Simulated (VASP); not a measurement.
# LuSb (I4mm) in VASP: further runs

LuSb is run at these levels: PBEsol; tasks: single point.

Program: VASP 6.6.1. These are calculated values, not measurements. Logs are shortened: lines on timing, memory, paths and dates and some standing lists are left out, and cuts for length are marked.

## Step 1: The cell of the first run

Symmetry: I4mm, No. 107, tetragonal system. The conventional cell has a = 4.298 Å, b = 4.298 Å, c = 6.079 Å, α = 90.00°, β = 90.00°, γ = 90.00°. Within 3.8 Å of Lu (site symmetry 4mm) lie 6 Sb at 2.86 to 3.22 Å. Within 3.8 Å of Sb (site symmetry 4mm) lie 6 Lu at 2.86 to 3.22 Å.

## Step 2: Single point, PBEsol (shortest bond scaled by 0.94)

Contents of INCAR:

```
SYSTEM = LuSb
ALGO = Normal
EDIFF = 1E-6
ENCUT = 520
GGA = PS
ISIF = 2
ISMEAR = -1
LASPH = .TRUE.
LCHARG = .FALSE.
LREAL = .FALSE.
LWAVE = .FALSE.
NBANDS = 22
NELM = 100
PREC = Accurate
SIGMA = 0.05
```

Contents of KPOINTS:

```
k-points
0
G
  9 9 9
  0 0 0
```

Contents of POSCAR:

```
LuSb
1.0
    0.0000000000      3.0393308489      3.0393308489
    3.0393308489      0.0000000000      3.0393308489
    3.0393308489      3.0393308489      0.0000000000
Lu Sb
1 1
Direct
   -0.0150000000     -0.0150000000      0.0150000000
    0.5150000000      0.5150000000      0.4850000000
```

Potentials or basis: VASP PAW PBE potentials, release 64 (Lu, Sb).

On the command line:

```sh
$ cat potpaw_PBE.64/Lu/POTCAR potpaw_PBE.64/Sb/POTCAR > POTCAR
$ mpirun -np 1 vasp_std > vasp.out
```

OUTCAR:

```text
SYSTEM = LuSb
   EDIFF = 1E-6
   ENCUT = 520
   GGA = PS
   ISIF = 2
   ISMEAR = -1
   LASPH = .TRUE.
   LREAL = .FALSE.
   NELM = 100
   PREC = Accurate

 ion  position               nearest neighbor table
   1  0.985  0.985  0.015-   2 2.86   2 3.04   2 3.04   2 3.04   2 3.04   2 3.22
   2  0.515  0.515  0.485-   1 2.86   1 3.04   1 3.04   1 3.04   1 3.04   1 3.22

  LATTYP: Found a face centered cubic cell.
 ALAT       =     6.0786616978

  Lattice vectors:

 A1 = (   0.0000000000,   3.0393308489,   3.0393308489)
 A2 = (   3.0393308489,   0.0000000000,   3.0393308489)
 A3 = (   3.0393308489,   3.0393308489,   0.0000000000)

Analysis of symmetry for initial positions (statically):
=====================================================================
 Subroutine PRICEL returns:
 Original cell was already a primitive cell.

 Routine SETGRP: Setting up the symmetry group for a
 face centered cubic supercell.

 Subroutine GETGRP returns: Found  8 space group operations
 (whereof  8 operations were pure point group operations)
 out of a pool of 48 trial point group operations.

The static configuration has the point symmetry C_4v.

Analysis of symmetry for dynamics (positions and initial velocities):
=====================================================================
 Subroutine PRICEL returns:
 Original cell was already a primitive cell.

 Routine SETGRP: Setting up the symmetry group for a
 face centered cubic supercell.

 Subroutine GETGRP returns: Found  8 space group operations
 (whereof  8 operations were pure point group operations)
 out of a pool of 48 trial point group operations.

The dynamic configuration has the point symmetry C_4v.

 Subroutine INISYM returns: Found  8 space group operations
 (whereof  8 operations are pure point group operations),
 and found     1 'primitive' translations

----------------------------------------------------------------------------------------

                                     Primitive cell

  volume of cell :      56.1518

  direct lattice vectors                    reciprocal lattice vectors
     0.000000000  3.039330849  3.039330849    -0.164509895  0.164509895  0.164509895
     3.039330849  0.000000000  3.039330849     0.164509895 -0.164509895  0.164509895
     3.039330849  3.039330849  0.000000000     0.164509895  0.164509895 -0.164509895

  length of vectors
     4.298262907  4.298262907  4.298262907     0.284939497  0.284939497  0.284939497

  position of ions in fractional coordinates (direct lattice)
     0.985000000  0.985000000  0.015000000
     0.515000000  0.515000000  0.485000000

  ion indices of the primitive-cell ions
   primitive index   ion index
                 1           1
                 2           2

----------------------------------------------------------------------------------------

 KPOINTS: k-points

Automatic generation of k-mesh.
 Grid dimensions read from file:
 generate k-points for:    9    9    9

 Generating k-lattice:

  Cartesian coordinates                     Fractional coordinates (reciprocal lattice)
    -0.018278877  0.018278877  0.018278877     0.111111111  0.000000000  0.000000000
     0.018278877 -0.018278877  0.018278877     0.000000000  0.111111111  0.000000000
     0.018278877  0.018278877 -0.018278877     0.000000000  0.000000000  0.111111111

  Length of vectors
     0.031659944  0.031659944  0.031659944

  Shift w.r.t. Gamma in fractional coordinates (k-lattice)
     0.000000000  0.000000000  0.000000000

 Subroutine IBZKPT returns following result:
 ===========================================

 Found     75 irreducible k-points:

 Following reciprocal coordinates:
            Coordinates               Weight
  0.000000  0.000000  0.000000      1.000000
  0.111111  0.000000  0.000000      8.000000
  0.222222  0.000000  0.000000      8.000000
  0.333333  0.000000  0.000000      8.000000
  0.444444  0.000000  0.000000      8.000000
  0.111111  0.111111  0.000000      2.000000
[... 16 lines left out ...]
  0.000000  0.222222  0.222222      4.000000
  0.333333  0.222222  0.000000      8.000000
 [... further k-points ...]
   k-points           NKPTS =     75   k-points in BZ     NKDIM =     75   number of bands    NBANDS=     22
   number of dos      NEDOS =    301   number of ions     NIONS =      2
   total plane-waves  NPLWV =  32768
   dimension x,y,z NGX =    32 NGY =   32 NGZ =   32
   dimension x,y,z NGXF=    64 NGYF=   64 NGZF=   64
   ions per type =               1   1
   NGX,Y,Z   is equivalent  to a cutoff of  12.38, 12.38, 12.38 a.u.
   NGXF,Y,Z  is equivalent  to a cutoff of  24.75, 24.75, 24.75 a.u.
 SYSTEM =  LuSb
   PREC   = accura    normal or accurate (medium, high low for compatibility)
   ISTART =      0    job   : 0-new  1-cont  2-samecut
   ICHARG =      2    charge: 1-file 2-atom 10-const
   ISPIN  =      1    spin polarized calculation?
   LNONCOLLINEAR =      F non collinear calculations
   LSORBIT =      F    spin-orbit coupling
   LASPH  =      T    aspherical Exc in radial PAW
   ENCUT  =  520.0 eV  38.22 Ry    6.18 a.u.   7.99  7.99  7.99*2*pi/ulx,y,z
   NELM   =    100;   NELMIN=  2; NELMDL= -5     # of ELM steps
   EDIFF  = 0.1E-05   stopping-criterion for ELM
   LREAL  =      F    real-space projection
   EDIFFG = 0.1E-04   stopping-criterion for IOM
   NSW    =      0    number of steps for IOM
   IBRION =     -1    ionic relax: 0-MD 1-quasi-New 2-CG
   NFREE  =      0    steps in history (QN), initial steepest desc. (CG)
   ISIF   =      2    stress and relaxation
   ISYM   =      2    0-nonsym 1-usesym 2-fastsym
   POTIM  = 0.5000    time-step for ionic-motion
   TEBEG  =    0.0;   TEEND  =   0.0 temperature during run
   PSTRESS=    0.0 pullay stress
   NELECT =      30.0000    total number of electrons
   NUPDOWN=      -1.0000    fix difference up-down
   EMIN   =  10.00;   EMAX   =-10.00  energy-range for DOS
   EFERMI =   0.00;   METHOD = LEGACY
   ISMEAR =    -1;   SIGMA  =   0.05  broadening in eV -4-tet -1-fermi 0-gaus
   EFERMI_NEDOS =   21; number of points for ismear=-14 and -15
   IALGO  =     38    algorithm
   IMIX   =      4    mixing-type and parameters
     AMIX     =   0.40;   BMIX     =  1.00
     AMIX_MAG =   1.60;   BMIX_MAG =  1.00
  volume/ion in A,a.u.               =      28.08       189.47
  Fermi-wavevector in a.u.,A,eV,Ry     =   1.328395  2.510303 24.009298  1.764634
  Thomas-Fermi vector in A             =   2.457636
   LORBIT       =      0    0 simple, 1 ext, 2 COOP (PROOUT), +10 PAW based schemes
   GGA     = PS    functional components
   LHFCALC =     F    Hartree Fock is set to
   AEXX    =    0.0000 exact exchange contribution
   IVDW    =     0    specifies the selected vdW correction
   LEPSILON=     F    determine dielectric tensor
   LRPA    =     F    only Hartree local field effects (RPA)
 non-spin polarized calculation
  energy-cutoff  :      520.00
  volume of cell :       56.15
 maximum number of plane-waves:      1528
   NGX = 15   NGY = 15   NGZ = 15

 number of electron      30.0000010 magnetization

 Free energy of the ion-electron system (eV)
  ---------------------------------------------------
  ext. energy  EPLUGINS =         0.00000000
  ---------------------------------------------------
  free energy    TOTEN  =       -11.45098061 eV

  energy without entropy =      -11.44782386  energy(sigma->0) =      -11.44940224

 E-fermi :   4.8302     XC(G=0): -10.4091

 val. band max:        4.7474492917   @ k =   0.1111   0.1111   0.0000
 cond. band min:       4.8461011092   @ k =  -0.4444   0.4444   0.0000
 fundamental gap:      0.0986518176
 Fermi energy:         4.8301512786

 k-point     1 :       0.0000    0.0000    0.0000
  band No.  band energies     occupation
      1     -51.7943      2.00000
      2     -22.4457      2.00000
      3     -22.4368      2.00000
      4     -22.4368      2.00000
      5      -5.6074      2.00000
      6      -0.5048      2.00000
[... 14 lines left out ...]
     21       8.3309      0.00000
     22      11.4595      0.00000

 k-point     2 :       0.1111    0.0000    0.0000
  band No.  band energies     occupation
      1     -51.7942      2.00000
      2     -22.4499      2.00000
      3     -22.4403      2.00000
      4     -22.4372      2.00000
      5      -5.4644      2.00000
      6      -0.5059      2.00000
[... 14 lines left out ...]
     21       9.3523      0.00000
     22      11.8822      0.00000

 k-point     3 :       0.2222    0.0000    0.0000
  band No.  band energies     occupation
      1     -51.7938      2.00000
      2     -22.4664      2.00000
      3     -22.4430      2.00000
      4     -22.4382      2.00000
      5      -5.0595      2.00000
      6      -0.5083      2.00000
[... 14 lines left out ...]
     21      10.7491      0.00000
     22      12.3272      0.00000

 k-point     4 :       0.3333    0.0000    0.0000
  band No.  band energies     occupation
      1     -51.7934      2.00000
      2     -22.4866      2.00000
      3     -22.4444      2.00000
      4     -22.4393      2.00000
      5      -4.4828      2.00000
      6      -0.5057      2.00000
[... 14 lines left out ...]
     21      10.5073      0.00000
     22      12.7416      0.00000

 k-point     5 :       0.4444    0.0000    0.0000
  band No.  band energies     occupation
      1     -51.7932      2.00000
      2     -22.4999      2.00000
      3     -22.4451      2.00000
      4     -22.4401      2.00000
      5      -3.9759      2.00000
      6      -0.4864      2.00000
[... 14 lines left out ...]
     21      10.7301      0.00000
     22      12.6078      0.00000

 k-point     6 :       0.1111    0.1111    0.0000
  band No.  band energies     occupation
      1     -51.7941      2.00000
      2     -22.4516      2.00000
      3     -22.4393      2.00000
      4     -22.4393      2.00000
      5      -5.4198      2.00000
      6      -0.5020      2.00000
[... 14 lines left out ...]
     21      10.0159      0.00000
     22      12.0318      0.00000

 k-point     7 :       0.0000    0.1111    0.1111
  band No.  band energies     occupation
      1     -51.7941      2.00000
      2     -22.4486      2.00000
      3     -22.4423      2.00000
      4     -22.4392      2.00000
      5      -5.4212      2.00000
      6      -0.5033      2.00000
[... 324 lines left out ...]
      6      -0.5058      2.00000
[... 14 lines left out ...]
     21      10.5476      0.00000
     22      12.4291      0.00000

 k-point    21 :       0.0000   -0.1111    0.1111
  band No.  band energies     occupation
      1     -51.7940      2.00000
      2     -22.4583      2.00000
      3     -22.4418      2.00000
      4     -22.4394      2.00000
      5      -5.2375      2.00000
      6      -0.5051      2.00000
[... 14 lines left out ...]
     21      10.5309      0.00000
     22      12.4303      0.00000

 k-point    22 :       0.2222    0.2222    0.0000
  band No.  band energies     occupation
      1     -51.7936      2.00000
      2     -22.4668      2.00000
      3     -22.4456      2.00000
      4     -22.4456      2.00000
      5      -4.9391      2.00000
      6      -0.4954      2.00000
[... 14 lines left out ...]
     21      11.4541      0.00000
     22      13.3149      0.00000

 k-point    23 :       0.0000    0.2222    0.2222
  band No.  band energies     occupation
      1     -51.7936      2.00000
      2     -22.4587      2.00000
      3     -22.4534      2.00000
      4     -22.4454      2.00000
      5      -4.9438      2.00000
      6      -0.4973      2.00000
[... 14 lines left out ...]
     21      11.5908      0.00000
     22      13.0503      0.00000

 k-point    24 :       0.3333    0.2222    0.0000
  band No.  band energies     occupation
      1     -51.7933      2.00000
      2     -22.4788      2.00000
      3     -22.4494      2.00000
      4     -22.4483      2.00000
      5      -4.5824      2.00000
      6      -0.4954      2.00000
[... 14 lines left out ...]
     21      10.3212      0.00000
     22      13.1706      0.00000

 [... further k-points ...]

------------------------ aborting loop because EDIFF is reached ----------------------------------------

  FORCE on cell =-STRESS in cart. coord.  units (eV):
  Direction    XX          YY          ZZ          XY          YZ          ZX
  --------------------------------------------------------------------------------------
  -------------------------------------------------------------------------------------
  Total       -0.8057218     -0.8057218      0.1621298      0.0000000     -0.0000000      0.0000000
  in kB      -22.9896179    -22.9896179      4.6260417      0.0000000     -0.0000000      0.0000000
  external PRESSURE =     -13.7843980 kB  Pullay stress =       0.0000000 kB

 VOLUME and BASIS-vectors are now :
 -----------------------------------------------------------------------------
  energy-cutoff  :      520.00
  volume of cell :       56.15
      direct lattice vectors                 reciprocal lattice vectors
     0.000000000  3.039330849  3.039330849    -0.164509895  0.164509895  0.164509895
     3.039330849  0.000000000  3.039330849     0.164509895 -0.164509895  0.164509895
     3.039330849  3.039330849  0.000000000     0.164509895  0.164509895 -0.164509895

 POSITION                                       TOTAL-FORCE (eV/Angst)
 -----------------------------------------------------------------------------------
      3.03933      3.03933      5.98748         0.000000      0.000000      0.947324
      3.03933      3.03933      3.13051         0.000000      0.000000     -0.947324
 -----------------------------------------------------------------------------------
    total drift:                                0.000000      0.000000     -0.000844

  FREE ENERGIE OF THE ION-ELECTRON SYSTEM (eV)
  ---------------------------------------------------
  free  energy   TOTEN  =       -11.4509806086 eV

  energy  without entropy=      -11.4478238620  energy(sigma->0) =      -11.44940224
```

Wall time 60 s (1 thread of Intel Xeon Platinum 8259CL at 2.50GHz (Skylake/Cascade Lake), shared host); peak memory 0.25 GiB.

What came out:

```yaml
Free_energy: -11.4510 eV
Pressure: -1.4 GPa
Largest_force: 0.947 eV/Å
Band_gap_on_the_k_mesh: zero (bands 15 and 16 overlap by 0.99 eV)
```

Forces on the atoms (eV/Å):
```
Lu   0.000  0.000  0.947
Sb   0.000  0.000 -0.947
```

Stress tensor (GPa, compression positive):
```
-2.30  0.00  0.00
 0.00 -2.30  0.00
 0.00  0.00  0.46
```

Caveat: the cell differs from its parent crystal (shortest bond scaled by 0.94); the PAW data sets were made with another functional, which shifts forces and pressure a little; spin-orbit coupling is left out, which moves the levels of the heavy elements.

## Step 3: Single point, PBEsol (shortest bond scaled by 0.76)

Contents of INCAR:

```
  PREC = Accurate
  ENCUT = 520
  EDIFF = 1E-7
  ISMEAR = -1
  SIGMA = 0.05
  LREAL = F
  LASPH = T
  NELM = 100
  ALGO = Normal
  ISIF = 2
  LWAVE = F
  LCHARG = T
  GGA = PS
  LELF = T
  LVHAR = T
  NBANDS = 22
```

Contents of KPOINTS:

```
regular mesh
0
Gamma
  9 9 9
```

Contents of POSCAR:

```
LuSb
1.0
    0.0000000000      3.0393308489      3.0393308489
    3.0393308489      0.0000000000      3.0393308489
    3.0393308489      3.0393308489      0.0000000000
Lu Sb
1 1
Direct
   -0.0600000000     -0.0600000000      0.0600000000
    0.5600000000      0.5600000000      0.4400000000
```

Potentials or basis: VASP PAW PBE potentials, release 64 (Lu, Sb).

On the command line:

```sh
$ cat potpaw_PBE.64/Lu/POTCAR potpaw_PBE.64/Sb/POTCAR > POTCAR
$ mpirun -np 1 vasp_std > vasp.out
```

OUTCAR:

```text
PREC = Accurate
   ENCUT = 520
   EDIFF = 1E-7
   ISMEAR = -1
   LREAL = F
   LASPH = T
   NELM = 100
   ISIF = 2
   GGA = PS

 ion  position               nearest neighbor table
   1  0.940  0.940  0.060-   2 2.31   2 3.13   2 3.13   2 3.13   2 3.13   2 3.77
   2  0.560  0.560  0.440-   1 2.31   1 3.13   1 3.13   1 3.13   1 3.13   1 3.77

  LATTYP: Found a face centered cubic cell.
 ALAT       =     6.0786616978

  Lattice vectors:

 A1 = (   0.0000000000,   3.0393308489,   3.0393308489)
[... 784 lines left out ...]

------------------------ aborting loop because EDIFF is reached ----------------------------------------

  FORCE on cell =-STRESS in cart. coord.  units (eV):
  Direction    XX          YY          ZZ          XY          YZ          ZX
  --------------------------------------------------------------------------------------
  -------------------------------------------------------------------------------------
  Total       -1.6577124     -1.6577124     18.9361031      0.0000000      0.0000000      0.0000000
  in kB      -47.2994234    -47.2994234    540.3028546      0.0000000      0.0000000      0.0000000
  external PRESSURE =     148.5680026 kB  Pullay stress =       0.0000000 kB

 VOLUME and BASIS-vectors are now :
 -----------------------------------------------------------------------------
  energy-cutoff  :      520.00
  volume of cell :       56.15
      direct lattice vectors                 reciprocal lattice vectors
     0.000000000  3.039330849  3.039330849    -0.164509895  0.164509895  0.164509895
     3.039330849  0.000000000  3.039330849     0.164509895 -0.164509895  0.164509895
     3.039330849  3.039330849  0.000000000     0.164509895  0.164509895 -0.164509895

 POSITION                                       TOTAL-FORCE (eV/Angst)
 -----------------------------------------------------------------------------------
      3.03933      3.03933      5.71394         0.000000      0.000000      9.730698
      3.03933      3.03933      3.40405         0.000000      0.000000     -9.730698
 -----------------------------------------------------------------------------------
    total drift:                               -0.000002     -0.000002     -0.002642

  FREE ENERGIE OF THE ION-ELECTRON SYSTEM (eV)
  ---------------------------------------------------
  free  energy   TOTEN  =        -9.1996606268 eV

  energy  without entropy=       -9.1987205170  energy(sigma->0) =       -9.19919057
```

stdout:

```text
POSCAR found type information on POSCAR LuSb
 POSCAR found :  2 types and       2 ions
 scaLAPACK will be used
 -----------------------------------------------------------------------------
|                                                                             |
|                                                                             |
|     You enforced a specific xc type in the INCAR file but a different       |
|     I HOPE YOU KNOW WHAT YOU ARE DOING!                                     |
|                                                                             |
 -----------------------------------------------------------------------------

 LDA part: xc-table for (Slater+PW92), standard interpolation
 POSCAR, INCAR and KPOINTS ok, starting setup
 FFT: planning ... GRIDC
 FFT: planning ... GRID_SOFT
 FFT: planning ... GRID
 WAVECAR not read
 entering main loop
```

Wall time 79 s (1 thread of Intel Xeon Platinum 8259CL at 2.50GHz (Skylake/Cascade Lake), shared host); peak memory 0.25 GiB.

What came out:

```
Free energy            : -9.1997 eV
Pressure               : 14.9 GPa
Largest force          : 9.731 eV/Å
Band gap on the k mesh : zero (bands 15 and 16 overlap by 0.24 eV)
```

Forces on the atoms (eV/Å):
```
Lu   0.000  0.000  9.731
Sb   0.000  0.000 -9.731
```

Caveat: the cell differs from its parent crystal (shortest bond scaled by 0.76); the cell stands under pressure; the PAW data sets were made with another functional, which shifts forces and pressure a little; spin-orbit coupling is left out, which moves the levels of the heavy elements.

[end of part 1 of 2]
